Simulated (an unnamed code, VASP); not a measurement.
## One calculation of NaMgF3, two programs

```
CELL_PARAMETERS angstrom
3.95084 0.00000 0.00000
0.00000 3.95084 0.00000
0.00000 0.00000 3.95084
ATOMIC_POSITIONS crystal
Na 0.00000 0.00000 0.00000
Mg 0.45973 0.45973 0.38610
F 0.50000 0.50000 0.00000
F 0.50000 0.00000 0.50000
F 0.00000 0.50000 0.50000
```

Alike in both runs: task single point; functional LDA; k mesh 6 × 6 × 6; occupations gaussian, width 0.05 eV; no spin polarisation.

|  | VASP | unnamed code |
| --- | --- | --- |
| version | VASP 6.6.1 | unnamed code |
| potentials or method | VASP PAW LDA potentials, release 64 (Na_pv, Mg, F) | scalar-relativistic, plane waves, PAW |
| plane-wave cutoff (eV) | 520 | 420 |
| valence electrons in the cell | 30 | 40 |

The unnamed code gave:

- gap on the k mesh at the Fermi level (eV): 5.32
- least direct gap on the mesh (eV): 5.79
- pressure (GPa): 5.7
- largest component of the traceless stress (GPa): 20.67
- rms of the force components (eV/Å): 3.442

Task: What did VASP give for the same quantities?

Result: gap on the k mesh at the Fermi level (eV): 5.30; least direct gap on the mesh (eV): 5.76; pressure (GPa): 5.7; largest component of the traceless stress (GPa): 22.10; rms of the force components (eV/Å): 3.665.

Atom by atom the forces differ by 0.224 eV/Å (rms over components). The two sets of potentials don't hold the same shells in valence.

Caveats: forces of over 1 eV/Å show positions far from the minimum, so gaps and moduli don't describe the material at rest. A k mesh can miss the band edges.
